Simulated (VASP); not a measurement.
# InAg3 in VASP: notebook

Runs on InAg3. Level: PBEsol. Tasks: single point.

Program: VASP 6.6.1. These are calculated values, not measurements. Logs are shortened: lines on timing, memory, paths and dates and some standing lists are left out, and cuts for length are marked.

## (1) The cell of the first run

Symmetry: Cmmm, No. 65, orthorhombic system. Conventional cell: a = 3.145 Å, b = 5.261 Å, c = 9.990 Å, α = 90.00°, β = 90.00°, γ = 90.00°. In (site symmetry mmm) has 8 Ag at 3.01 to 3.68 Å and 6 In at 3.06 to 3.14 Å within 4.0 Å. Within 3.8 Å of Ag (site symmetry mm2) lie 10 Ag at 2.89 to 3.58 Å and 4 In at 3.01 to 3.68 Å. Ag (site symmetry mmm) has 14 Ag at 2.89 to 3.58 Å within 3.8 Å.

## (2) Single point, PBEsol (20.66 Å³/atom)

The input, INCAR:

```
PREC = Accurate
ENCUT = 520
EDIFF = 1E-7
ISMEAR = -1
SIGMA = 0.05
LREAL = F
LASPH = T
NELM = 100
ALGO = Fast
ISIF = 2
LWAVE = F
LCHARG = T
GGA = PS
LELF = T
LVHAR = T
NBANDS = 31
```

The input, KPOINTS:

```
Automatic mesh
0
Gamma
  10 10 3
```

The input, POSCAR:

```
InAg3
1.0
    1.5723261314     -2.6303147994      0.0000000000
    1.5723261314      2.6303147994      0.0000000000
    0.0000000000      0.0000000000      9.9897051163
In Ag
1 3
Direct
    0.0000000000      0.0000000000      0.0000000000
    0.5000000000      0.5000000000      0.2571290000
    0.0000000000      0.0000000000      0.5000000000
    0.5000000000      0.5000000000      0.7428710000
```

Potentials or basis: VASP PAW PBE potentials, release 64 (In_d, Ag).

Launch:

```console
cat potpaw_PBE.64/In_d/POTCAR potpaw_PBE.64/Ag/POTCAR > POTCAR
mpirun -np 1 vasp_std > vasp.out
```

OUTCAR:

```text
PREC = Accurate
   ENCUT = 520
   EDIFF = 1E-7
   ISMEAR = -1
   LREAL = F
   LASPH = T
   NELM = 100
   ISIF = 2
   GGA = PS

 ion  position               nearest neighbor table
   1  0.000  0.000  0.000-   2 3.01   4 3.01   2 3.01   4 3.01   2 3.68   4 3.68   2 3.68   4 3.68

   2  0.500  0.500  0.257-   3 2.89   3 2.89   1 3.01   1 3.01   3 3.58   3 3.58   1 3.68   1 3.68

   3  0.000  0.000  0.500-   2 2.89   4 2.89   2 2.89   4 2.89   2 3.58   4 3.58   2 3.58   4 3.58

   4  0.500  0.500  0.743-   3 2.89   3 2.89   1 3.01   1 3.01   3 3.58   3 3.58   1 3.68   1 3.68

  LATTYP: Found a base centered orthorhombic cell.
 ALAT       =     3.1446522628
 B/A-ratio  =     1.6728811834
 C/A-ratio  =     3.1767280709

  Lattice vectors:

 A1 = (   1.5723261314,  -2.6303147994,   0.0000000000)
 A2 = (   1.5723261314,   2.6303147994,   0.0000000000)
 A3 = (   0.0000000000,   0.0000000000,   9.9897051163)

Analysis of symmetry for initial positions (statically):
=====================================================================
 Subroutine PRICEL returns:
 Original cell was already a primitive cell.

 Routine SETGRP: Setting up the symmetry group for a
 base centered orthorhombic supercell.

 Subroutine GETGRP returns: Found  8 space group operations
 (whereof  8 operations were pure point group operations)
 out of a pool of  8 trial point group operations.

The static configuration has the point symmetry D_2h.

Analysis of symmetry for dynamics (positions and initial velocities):
=====================================================================
 Subroutine PRICEL returns:
 Original cell was already a primitive cell.

 Routine SETGRP: Setting up the symmetry group for a
 base centered orthorhombic supercell.

 Subroutine GETGRP returns: Found  8 space group operations
 (whereof  8 operations were pure point group operations)
 out of a pool of  8 trial point group operations.

The dynamic configuration has the point symmetry D_2h.

 Subroutine INISYM returns: Found  8 space group operations
 (whereof  8 operations are pure point group operations),
 and found     1 'primitive' translations

----------------------------------------------------------------------------------------

                                     Primitive cell

  volume of cell :      82.6291

  direct lattice vectors                    reciprocal lattice vectors
     1.572326131 -2.630314799  0.000000000     0.318000185 -0.190091315  0.000000000
     1.572326131  2.630314799  0.000000000     0.318000185  0.190091315  0.000000000
     0.000000000  0.000000000  9.989705116     0.000000000  0.000000000  0.100103055

  length of vectors
     3.064435577  3.064435577  9.989705116     0.370484582  0.370484582  0.100103055

  position of ions in fractional coordinates (direct lattice)
     0.000000000  0.000000000  0.000000000
     0.500000000  0.500000000  0.257129000
     0.000000000  0.000000000  0.500000000
     0.500000000  0.500000000  0.742871000

  ion indices of the primitive-cell ions
   primitive index   ion index
                 1           1
                 2           2
                 3           3
                 4           4

----------------------------------------------------------------------------------------

 KPOINTS: Automatic mesh

Automatic generation of k-mesh.
 Grid dimensions read from file:
 generate k-points for:   10   10    3

 Generating k-lattice:

  Cartesian coordinates                     Fractional coordinates (reciprocal lattice)
     0.031800018 -0.019009132  0.000000000     0.100000000 -0.000000000  0.000000000
     0.031800018  0.019009132  0.000000000    -0.000000000  0.100000000  0.000000000
     0.000000000  0.000000000  0.033367685     0.000000000  0.000000000  0.333333333

  Length of vectors
     0.037048458  0.037048458  0.033367685

  Shift w.r.t. Gamma in fractional coordinates (k-lattice)
     0.000000000  0.000000000  0.000000000

 Subroutine IBZKPT returns following result:
 ===========================================

 Found     62 irreducible k-points:

 Following reciprocal coordinates:
            Coordinates               Weight
  0.000000  0.000000  0.000000      1.000000
  0.100000  0.000000  0.000000      4.000000
  0.200000  0.000000  0.000000      4.000000
  0.300000  0.000000  0.000000      4.000000
  0.400000  0.000000  0.000000      4.000000
  0.500000  0.000000  0.000000      2.000000
[... 16 lines left out ...]
  0.300000  0.300000  0.000000      2.000000
  0.400000  0.300000  0.000000      4.000000
 [... further k-points ...]
   k-points           NKPTS =     62   k-points in BZ     NKDIM =     62   number of bands    NBANDS=     31
   number of dos      NEDOS =    301   number of ions     NIONS =      4
   total plane-waves  NPLWV =  46080
   dimension x,y,z NGX =    24 NGY =   24 NGZ =   80
   dimension x,y,z NGXF=    48 NGYF=   48 NGZF=  160
   ions per type =               1   3
   NGX,Y,Z   is equivalent  to a cutoff of  13.02, 13.02, 13.31 a.u.
   NGXF,Y,Z  is equivalent  to a cutoff of  26.04, 26.04, 26.63 a.u.
 SYSTEM =  unknown system
   PREC   = accura    normal or accurate (medium, high low for compatibility)
   ISTART =      0    job   : 0-new  1-cont  2-samecut
   ICHARG =      2    charge: 1-file 2-atom 10-const
   ISPIN  =      1    spin polarized calculation?
   LNONCOLLINEAR =      F non collinear calculations
   LSORBIT =      F    spin-orbit coupling
   LASPH  =      T    aspherical Exc in radial PAW
   ENCUT  =  520.0 eV  38.22 Ry    6.18 a.u.   5.70  5.70 18.57*2*pi/ulx,y,z
   NELM   =    100;   NELMIN=  2; NELMDL= -5     # of ELM steps
   EDIFF  = 0.1E-06   stopping-criterion for ELM
   LREAL  =      F    real-space projection
   EDIFFG = 0.1E-05   stopping-criterion for IOM
   NSW    =      0    number of steps for IOM
   IBRION =     -1    ionic relax: 0-MD 1-quasi-New 2-CG
   NFREE  =      0    steps in history (QN), initial steepest desc. (CG)
   ISIF   =      2    stress and relaxation
   ISYM   =      2    0-nonsym 1-usesym 2-fastsym
   POTIM  = 0.5000    time-step for ionic-motion
   TEBEG  =    0.0;   TEEND  =   0.0 temperature during run
   PSTRESS=    0.0 pullay stress
   NELECT =      46.0000    total number of electrons
   NUPDOWN=      -1.0000    fix difference up-down
   EMIN   =  10.00;   EMAX   =-10.00  energy-range for DOS
   EFERMI =   0.00;   METHOD = LEGACY
   ISMEAR =    -1;   SIGMA  =   0.05  broadening in eV -4-tet -1-fermi 0-gaus
   EFERMI_NEDOS =   21; number of points for ismear=-14 and -15
   IALGO  =     68    algorithm
   IMIX   =      4    mixing-type and parameters
     AMIX     =   0.40;   BMIX     =  1.00
     AMIX_MAG =   1.60;   BMIX_MAG =  1.00
  volume/ion in A,a.u.               =      20.66       139.40
  Fermi-wavevector in a.u.,A,eV,Ry     =   1.346738  2.544966 24.676929  1.813703
  Thomas-Fermi vector in A             =   2.474546
   LORBIT       =      0    0 simple, 1 ext, 2 COOP (PROOUT), +10 PAW based schemes
   GGA     = PS    functional components
   LHFCALC =     F    Hartree Fock is set to
   AEXX    =    0.0000 exact exchange contribution
   IVDW    =     0    specifies the selected vdW correction
   LEPSILON=     F    determine dielectric tensor
   LRPA    =     F    only Hartree local field effects (RPA)
 non-spin polarized calculation
 RMM-DIIS sequential band-by-band and
  energy-cutoff  :      520.00
  volume of cell :       82.63
 maximum number of plane-waves:      2241
   NGX = 11   NGY = 11   NGZ = 37

 number of electron      46.0000006 magnetization

 Free energy of the ion-electron system (eV)
  ---------------------------------------------------
  ext. energy  EPLUGINS =         0.00000000
  ---------------------------------------------------
  free energy    TOTEN  =       -12.37950308 eV

  energy without entropy =      -12.37103575  energy(sigma->0) =      -12.37526941

 E-fermi :   7.0253     XC(G=0): -11.3842

 val. band max:        7.0165468997   @ k =  -0.3000   0.3000   0.3333
 cond. band min:       7.0356862077   @ k =   0.5000   0.3000   0.0000
 fundamental gap:      0.0191393080
 Fermi energy:         7.0252785654

 k-point     1 :       0.0000    0.0000    0.0000
  band No.  band energies     occupation
      1      -7.8411      2.00000
      2      -7.8000      2.00000
      3      -7.6892      2.00000
      4      -7.3887      2.00000
      5      -7.3622      2.00000
      6      -2.1598      2.00000
[... 23 lines left out ...]
     30      19.8591      0.00000
     31      21.8222      0.00000

 k-point     2 :       0.1000    0.0000    0.0000
  band No.  band energies     occupation
      1      -7.8340      2.00000
      2      -7.7730      2.00000
      3      -7.6544      2.00000
      4      -7.4199      2.00000
      5      -7.3731      2.00000
      6      -1.9544      2.00000
[... 23 lines left out ...]
     30      19.3523      0.00000
     31      20.2791      0.00000

 k-point     3 :       0.2000    0.0000    0.0000
  band No.  band energies     occupation
      1      -7.8820      2.00000
      2      -7.6527      2.00000
      3      -7.5488      2.00000
      4      -7.5083      2.00000
      5      -7.3922      2.00000
      6      -1.3326      2.00000
[... 23 lines left out ...]
     30      17.1004      0.00000
     31      17.2431      0.00000

 k-point     4 :       0.3000    0.0000    0.0000
  band No.  band energies     occupation
      1      -7.9528      2.00000
      2      -7.6147      2.00000
      3      -7.5103      2.00000
      4      -7.4137      2.00000
      5      -7.4055      2.00000
      6      -0.3049      2.00000
[... 635 lines left out ...]
     30      17.8618      0.00000
     31      17.9078      0.00000

 k-point    23 :       0.3000    0.3000    0.0000
  band No.  band energies     occupation
      1      -7.6457      2.00000
      2      -7.6425      2.00000
      3      -7.5703      2.00000
      4      -7.5570      2.00000
      5      -7.3886      2.00000
      6       1.7610      2.00000
[... 23 lines left out ...]
     30      13.0297      0.00000
     31      13.4722      0.00000

 k-point    24 :       0.4000    0.3000    0.0000
  band No.  band energies     occupation
      1      -7.6728      2.00000
      2      -7.6447      2.00000
      3      -7.5776      2.00000
      4      -7.5086      2.00000
      5      -7.3921      2.00000
      6       1.9787      2.00000
[... 23 lines left out ...]
     30      13.0475      0.00000
     31      13.3139      0.00000

 [... further k-points ...]

------------------------ aborting loop because EDIFF is reached ----------------------------------------

  FORCE on cell =-STRESS in cart. coord.  units (eV):
  Direction    XX          YY          ZZ          XY          YZ          ZX
  --------------------------------------------------------------------------------------
  -------------------------------------------------------------------------------------
  Total       -3.7719161     -3.9597775     -4.2792363      0.0000000      0.0000000      0.0000000
  in kB      -73.1374098    -76.7800411    -82.9743435      0.0000000      0.0000000      0.0000000
  external PRESSURE =     -77.6305981 kB  Pullay stress =       0.0000000 kB

 VOLUME and BASIS-vectors are now :
 -----------------------------------------------------------------------------
  energy-cutoff  :      520.00
  volume of cell :       82.63
      direct lattice vectors                 reciprocal lattice vectors
     1.572326131 -2.630314799  0.000000000     0.318000185 -0.190091315  0.000000000
     1.572326131  2.630314799  0.000000000     0.318000185  0.190091315  0.000000000
     0.000000000  0.000000000  9.989705116     0.000000000  0.000000000  0.100103055

 POSITION                                       TOTAL-FORCE (eV/Angst)
 -----------------------------------------------------------------------------------
      0.00000      0.00000      0.00000        -0.000000      0.000000      0.000000
      1.57233      0.00000      2.56864         0.000000      0.000000      0.132932
      0.00000      0.00000      4.99485        -0.000000      0.000000      0.000000
      1.57233      0.00000      7.42106        -0.000000      0.000000     -0.132932
 -----------------------------------------------------------------------------------
    total drift:                                0.000000     -0.000000      0.000000

  FREE ENERGIE OF THE ION-ELECTRON SYSTEM (eV)
  ---------------------------------------------------
  free  energy   TOTEN  =       -12.3795030761 eV

  energy  without entropy=      -12.3710357515  energy(sigma->0) =      -12.37526941
```

Run time: 5 min. Hardware: 1 thread of Intel Xeon Platinum 8175M at 2.50GHz (Skylake/Cascade Lake), shared host; peak memory 0.29 GiB.

Results:

| Quantity | Value |
| --- | --- |
| Free energy | -12.3795 eV |
| Pressure | -7.8 GPa |
| Largest force | 0.133 eV/Å |
| Band gap on the k mesh | zero (bands 23 and 24 overlap by 4.18 eV) |

Forces on the atoms (eV/Å):
```
In   0.000  0.000  0.000
Ag   0.000  0.000  0.133
Ag   0.000  0.000  0.000
Ag   0.000  0.000 -0.133
```

Stress tensor (GPa, compression positive):
```
-7.31  0.00  0.00
 0.00 -7.68  0.00
 0.00  0.00 -8.30
```

Caveat: the cell stands under tension; the PAW data sets were made with another functional, which shifts forces and pressure a little; spin-orbit coupling is left out, which moves the levels of the heavy elements.

[end of part 1 of 2]
